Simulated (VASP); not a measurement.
# Cu3Pd (R-3m) in VASP: a series of runs, part 2 of 2

VASP 6.6.1. The steps go on from the part before.

**3. Electric field gradients, PBEsol (equal xy, yz and zx shear strains of -1 %)**

File INCAR:

```
PREC     = Accurate       # precision mode
ENCUT    = 520            # plane-wave cutoff, eV
EDIFF    = 1E-8           # SCF threshold, eV
ISMEAR   = -1             # smearing method
SIGMA    = 0.05           # smearing width, eV
LREAL    = False          # projectors in reciprocal space
LASPH    = True           # aspherical terms in the spheres
NELM     = 80             # most SCF steps
ALGO     = Normal         # electronic algorithm
ISIF     = 2              # what is computed and relaxed
LWAVE    = False          # write WAVECAR
LCHARG   = False          # write CHGCAR
GGA      = PS             # functional
LEFG     = True         
NBANDS   = 30             # bands
```

File KPOINTS:

```
Automatic mesh
0
Gamma
  9 9 9
```

File POSCAR:

```
Cu3Pd
1.0
    3.7220000000     -0.0186100000     -0.0186100000
   -0.0186100000      3.7220000000     -0.0186100000
   -0.0186100000     -0.0186100000      3.7220000000
Cu Pd
3 1
Direct
    0.0000000000      0.5000000000      0.5000000000
    0.5000000000      0.0000000000      0.5000000000
    0.5000000000      0.5000000000      0.0000000000
    0.0000000000      0.0000000000      0.0000000000
```

Potentials or basis: VASP PAW PBE potentials, release 64 (Cu, Pd).

Command:

```console
$ cat potpaw_PBE.64/Cu/POTCAR potpaw_PBE.64/Pd/POTCAR > POTCAR
$ mpirun -np 1 vasp_std > vasp.out
```

OUTCAR:

```text
PREC = Accurate
   ENCUT = 520
   EDIFF = 1E-8
   ISMEAR = -1
   LREAL = False
   LASPH = True
   NELM = 80
   ISIF = 2
   GGA = PS

 ion  position               nearest neighbor table
   1  0.000  0.500  0.500-   2 2.62   3 2.62   4 2.62   4 2.62   3 2.62   2 2.62   4 2.65   3 2.65
                             2 2.65   3 2.65   4 2.65   2 2.65
   2  0.500  0.000  0.500-   1 2.62   3 2.62   4 2.62   3 2.62   4 2.62   1 2.62   3 2.65   3 2.65
                             1 2.65   4 2.65   4 2.65   1 2.65
   3  0.500  0.500  0.000-   1 2.62   2 2.62   4 2.62   2 2.62   1 2.62   4 2.62   4 2.65   1 2.65
                             1 2.65   4 2.65   2 2.65   2 2.65
   4  0.000  0.000  0.000-   1 2.62   2 2.62   3 2.62   1 2.62   2 2.62   3 2.62   3 2.65   1 2.65
                             2 2.65   3 2.65   2 2.65   1 2.65

  LATTYP: Found a trigonal (rhomboedric) cell.
 ALAT       =     3.7220930488
 COS(alpha) =    -0.0099745013

  Lattice vectors:

 A1 = (   3.7220000000,  -0.0186100000,  -0.0186100000)
 A2 = (  -0.0186100000,   3.7220000000,  -0.0186100000)
 A3 = (  -0.0186100000,  -0.0186100000,   3.7220000000)

Analysis of symmetry for initial positions (statically):
=====================================================================
 Subroutine PRICEL returns:
 Original cell was already a primitive cell.

 Routine SETGRP: Setting up the symmetry group for a
 trigonal (rhombohedral) supercell.

 Subroutine GETGRP returns: Found 12 space group operations
 (whereof 12 operations were pure point group operations)
 out of a pool of 12 trial point group operations.

The static configuration has the point symmetry D_3d.

Analysis of symmetry for dynamics (positions and initial velocities):
=====================================================================
 Subroutine PRICEL returns:
 Original cell was already a primitive cell.

 Routine SETGRP: Setting up the symmetry group for a
 trigonal (rhombohedral) supercell.

 Subroutine GETGRP returns: Found 12 space group operations
 (whereof 12 operations were pure point group operations)
 out of a pool of 12 trial point group operations.

The dynamic configuration has the point symmetry D_3d.

 Subroutine INISYM returns: Found 12 space group operations
 (whereof 12 operations are pure point group operations),
 and found     1 'primitive' translations

----------------------------------------------------------------------------------------

                                     Primitive cell

  volume of cell :      51.5580

  direct lattice vectors                    reciprocal lattice vectors
     3.722000000 -0.018610000 -0.018610000     0.268686258  0.001350182  0.001350182
    -0.018610000  3.722000000 -0.018610000     0.001350182  0.268686258  0.001350182
    -0.018610000 -0.018610000  3.722000000     0.001350182  0.001350182  0.268686258

  length of vectors
     3.722093049  3.722093049  3.722093049     0.268693043  0.268693043  0.268693043

  position of ions in fractional coordinates (direct lattice)
     0.000000000  0.500000000  0.500000000
     0.500000000  0.000000000  0.500000000
[... 97 lines left out ...]
   EFERMI_NEDOS =   21; number of points for ismear=-14 and -15
   IALGO  =     38    algorithm
   IMIX   =      4    mixing-type and parameters
     AMIX     =   0.40;   BMIX     =  1.00
     AMIX_MAG =   1.60;   BMIX_MAG =  1.00
  volume/ion in A,a.u.               =      12.89        86.98
  Fermi-wavevector in a.u.,A,eV,Ry     =   1.540987  2.912042 32.308931  2.374639
  Thomas-Fermi vector in A             =   2.646996
   LORBIT       =      0    0 simple, 1 ext, 2 COOP (PROOUT), +10 PAW based schemes
   GGA     = PS    functional components
   LHFCALC =     F    Hartree Fock is set to
   AEXX    =    0.0000 exact exchange contribution
   IVDW    =     0    specifies the selected vdW correction
   LEPSILON=     F    determine dielectric tensor
   LRPA    =     F    only Hartree local field effects (RPA)
 non-spin polarized calculation
  energy-cutoff  :      520.00
  volume of cell :       51.56
 maximum number of plane-waves:      1402
   NGX = 13   NGY = 13   NGZ = 13

 number of electron      43.0000081 magnetization

 Free energy of the ion-electron system (eV)
  ---------------------------------------------------
  ext. energy  EPLUGINS =         0.00000000
  ---------------------------------------------------
  free energy    TOTEN  =       -19.21196580 eV

  energy without entropy =      -19.19930102  energy(sigma->0) =      -19.20563341

 E-fermi :   7.5588     XC(G=0): -12.8709

 val. band max:        7.5564610864   @ k =   0.4444   0.3333   0.3333
 cond. band min:       7.5614463523   @ k =  -0.3333   0.4444   0.3333
 fundamental gap:      0.0049852659
 Fermi energy:         7.5588355947

 k-point     1 :       0.0000    0.0000    0.0000
  band No.  band energies     occupation
      1      -0.8899      2.00000
      2       2.6077      2.00000
      3       2.6077      2.00000
      4       3.3123      2.00000
      5       3.3199      2.00000
      6       3.3199      2.00000
[... 781 lines left out ...]
     29      18.3692      0.00000
     30      19.0344      0.00000

 [... further k-points ...]

------------------------ aborting loop because EDIFF is reached ----------------------------------------

  FORCE on cell =-STRESS in cart. coord.  units (eV):
  Direction    XX          YY          ZZ          XY          YZ          ZX
  --------------------------------------------------------------------------------------
  -------------------------------------------------------------------------------------
  Total       -2.5475348     -2.5475348     -2.5475348      0.2203029      0.2203029      0.2203029
  in kB      -79.1651938    -79.1651938    -79.1651938      6.8459613      6.8459613      6.8459613
  external PRESSURE =     -79.1651938 kB  Pullay stress =       0.0000000 kB

 VOLUME and BASIS-vectors are now :
 -----------------------------------------------------------------------------
  energy-cutoff  :      520.00
  volume of cell :       51.56
      direct lattice vectors                 reciprocal lattice vectors
     3.722000000 -0.018610000 -0.018610000     0.268686258  0.001350182  0.001350182
    -0.018610000  3.722000000 -0.018610000     0.001350182  0.268686258  0.001350182
    -0.018610000 -0.018610000  3.722000000     0.001350182  0.001350182  0.268686258

 POSITION                                       TOTAL-FORCE (eV/Angst)
 -----------------------------------------------------------------------------------
     -0.01861      1.85170      1.85170        -0.000000      0.000000      0.000000
      1.85170     -0.01861      1.85170        -0.000000     -0.000000     -0.000000
      1.85170      1.85170     -0.01861         0.000000     -0.000000      0.000000
      0.00000      0.00000      0.00000        -0.000000     -0.000000      0.000000
 -----------------------------------------------------------------------------------
    total drift:                                0.000000      0.000000      0.000000

  FREE ENERGIE OF THE ION-ELECTRON SYSTEM (eV)
  ---------------------------------------------------
  free  energy   TOTEN  =       -19.2119658048 eV

  energy  without entropy=      -19.1993010213  energy(sigma->0) =      -19.20563341

 Electric field gradients (V/A^2)
---------------------------------------------------------------------
 ion       V_xx      V_yy      V_zz      V_xy      V_xz      V_yz
---------------------------------------------------------------------
   1      25.106   -12.553   -12.553     0.407     0.407    -1.172
   2     -12.553    25.106   -12.553     0.407    -1.172     0.407
   3     -12.553   -12.553    25.106    -1.172     0.407     0.407
   4       0.000     0.000     0.000    -1.161    -1.161    -1.161
---------------------------------------------------------------------

 Electric field gradients after diagonalization (V/A^2)
 (convention: |V_zz| > |V_xx| > |V_yy|)
----------------------------------------------------------------------
 ion       V_xx      V_yy      V_zz     asymmetry (V_yy - V_xx)/ V_zz
----------------------------------------------------------------------
   1     -13.733   -11.381    25.114       0.094
   2     -13.733   -11.381    25.114       0.094
   3     -13.733   -11.381    25.114       0.094
   4       1.161     1.161    -2.321       0.000
----------------------------------------------------------------------

           NMR quadrupolar parameters

 Cq : quadrupolar parameter    Cq=e*Q*V_zz/h
 eta: asymmetry parameters     (V_yy - V_xx)/ V_zz
 Q  : nuclear electric quadrupole moment in mb (millibarn)
----------------------------------------------------------------------
 ion       Cq(MHz)       eta       Q (mb)
----------------------------------------------------------------------
   1       0.061       0.094       1.000
   2       0.061       0.094       1.000
   3       0.061       0.094       1.000
   4      -0.006       0.000       1.000
----------------------------------------------------------------------
```

It took 98 s on 1 thread of Intel Xeon Platinum 8488C (Sapphire Rapids), shared host; peak memory 0.24 GiB.

What came out:

| Item | Value |
| --- | --- |
| Free energy | -19.2120 eV |
| Pressure | -7.9 GPa |
| Band gap on the k mesh | zero (an odd number of electrons rules out a gap without spin polarisation) |
| Largest electric field gradient by atom | Cu +25.1; Pd -2.3 V/Å² |

Levels at points of the mesh, in eV from the Fermi level:
| k point | band 17 | band 18 | band 19 | band 20 | band 21 | band 22 | band 23 | band 24 | band 25 | band 26 |
| --- | --- | --- | --- | --- | --- | --- | --- | --- | --- | --- |
| (0.00, 0.00, 0.00) | -0.83 | -0.83 | -0.43 | -0.42 | -0.42 | 2.06 | 2.06 | 2.09 | 8.07 | 8.08 |

Electric field gradients, principal values (V/Å²):
| atom | least | middle | greatest (by size) |
| --- | --- | --- | --- |
| 1 Cu | -11.381 | -13.733 | 25.114 |
| 2 Cu | -11.381 | -13.733 | 25.114 |
| 3 Cu | -11.381 | -13.733 | 25.114 |
| 4 Pd | 1.161 | 1.161 | -2.321 |

Caveat: the cell differs from its parent crystal (equal xy, yz and zx shear strains of -1 %); the cell stands under tension; without QUAD_EFG the Cq values of the log hold for a quadrupole moment of 1 mb, not for the nuclei; the PAW data sets were made with another functional, which shifts forces and pressure a little.

**4. Electric field gradients, PBEsol (equal xy, yz and zx shear strains of +1 %)**

Changes to INCAR since step 3:

```diff
@@ -7,3 +7,3 @@
 LASPH    = True           # aspherical terms in the spheres
-NELM     = 80             # most SCF steps
+NELM     = 60             # most SCF steps
 ALGO     = Normal         # electronic algorithm
```

KPOINTS is that of step 3.

File POSCAR:

```
Cu3Pd
1.0
    3.7220000000      0.0186100000      0.0186100000
    0.0186100000      3.7220000000      0.0186100000
    0.0186100000      0.0186100000      3.7220000000
Cu Pd
3 1
Direct
    0.0000000000      0.5000000000      0.5000000000
    0.5000000000      0.0000000000      0.5000000000
    0.5000000000      0.5000000000      0.0000000000
    0.0000000000      0.0000000000      0.0000000000
```

Potentials or basis: VASP PAW PBE potentials, release 64 (Cu, Pd).

Command:

```console
$ cat potpaw_PBE.64/Cu/POTCAR potpaw_PBE.64/Pd/POTCAR > POTCAR
$ mpirun -np 1 vasp_std > vasp.out
```

OUTCAR:

```text
PREC = Accurate
   ENCUT = 520
   EDIFF = 1E-8
   ISMEAR = -1
   LREAL = False
   LASPH = True
   NELM = 60
   ISIF = 2
   GGA = PS

 ion  position               nearest neighbor table
   1  0.000  0.500  0.500-   3 2.62   4 2.62   2 2.62   4 2.62   2 2.62   3 2.62   2 2.65   4 2.65
                             3 2.65   4 2.65   3 2.65   2 2.65
   2  0.500  0.000  0.500-   3 2.62   4 2.62   1 2.62   3 2.62   1 2.62   4 2.62   1 2.65   3 2.65
                             3 2.65   4 2.65   4 2.65   1 2.65
   3  0.500  0.500  0.000-   1 2.62   2 2.62   2 2.62   4 2.62   1 2.62   4 2.62   1 2.65   2 2.65
                             2 2.65   4 2.65   1 2.65   4 2.65
   4  0.000  0.000  0.000-   1 2.62   2 2.62   1 2.62   3 2.62   2 2.62   3 2.62   1 2.65   1 2.65
                             2 2.65   3 2.65   2 2.65   3 2.65

  LATTYP: Found a trigonal (rhomboedric) cell.
[... 1026 lines left out ...]
   2     -12.551    25.102   -12.551    -0.466     1.094    -0.466
   3     -12.551   -12.551    25.102     1.094    -0.466    -0.466
   4       0.000    -0.000     0.000     1.116     1.116     1.116
---------------------------------------------------------------------

 Electric field gradients after diagonalization (V/A^2)
 (convention: |V_zz| > |V_xx| > |V_yy|)
----------------------------------------------------------------------
 ion       V_xx      V_yy      V_zz     asymmetry (V_yy - V_xx)/ V_zz
----------------------------------------------------------------------
   1     -13.645   -11.469    25.114       0.087
   2     -13.645   -11.469    25.114       0.087
   3     -13.645   -11.469    25.114       0.087
   4      -1.116    -1.116     2.232       0.000
----------------------------------------------------------------------

           NMR quadrupolar parameters

 Cq : quadrupolar parameter    Cq=e*Q*V_zz/h
 eta: asymmetry parameters     (V_yy - V_xx)/ V_zz
 Q  : nuclear electric quadrupole moment in mb (millibarn)
----------------------------------------------------------------------
 ion       Cq(MHz)       eta       Q (mb)
----------------------------------------------------------------------
   1       0.061       0.087       1.000
   2       0.061       0.087       1.000
   3       0.061       0.087       1.000
   4       0.005       0.000       1.000
----------------------------------------------------------------------
```

Wall time 1.7 min (1 thread of Intel Xeon Platinum 8488C (Sapphire Rapids), shared host); peak memory 0.24 GiB.

Results:

```yaml
Free_energy: -19.2120 eV
Pressure: -7.9 GPa
Band_gap_on_the_k_mesh: zero (an odd number of electrons rules out a gap without spin polarisation)
Largest_electric_field_gradient_by_atom: Cu +25.1; Pd +2.2 V/Å²
```

Electric field gradients, principal values (V/Å²):
```csv
atom,least,middle,greatest (by size)
1 Cu,-11.469,-13.645,25.114
2 Cu,-11.469,-13.645,25.114
3 Cu,-11.469,-13.645,25.114
4 Pd,-1.116,-1.116,2.232
```

Caveat: the cell differs from its parent crystal (equal xy, yz and zx shear strains of +1 %); the cell stands under tension; without QUAD_EFG the Cq values of the log hold for a quadrupole moment of 1 mb, not for the nuclei; the PAW data sets were made with another functional, which shifts forces and pressure a little.

**5. Summary**

```tsv
cell	gap on the mesh (eV)	pressure (GPa)
a = 3.722 Å, angles 91.1°, 4 atoms	none	-7.8
a = 3.722 Å, angles 90.6°, 4 atoms	none	-7.9
a = 3.722 Å, angles 89.4°, 4 atoms	none	-7.9
```

Alike in all rows: task electric field gradients; level PBEsol; potentials or basis VASP PAW PBE potentials, release 64 (Cu, Pd); no spin polarisation; k mesh 9 × 9 × 9; cutoff (eV) 520; smearing fermi-dirac 0.05 eV.

Caveats: the cell stands under tension; the PAW data sets were made with another functional, which shifts forces and pressure a little.

Absolute energies hang on the potentials; compare differences alone.

The gap in the log of VASP goes by the Fermi energy; the results here count the filled bands.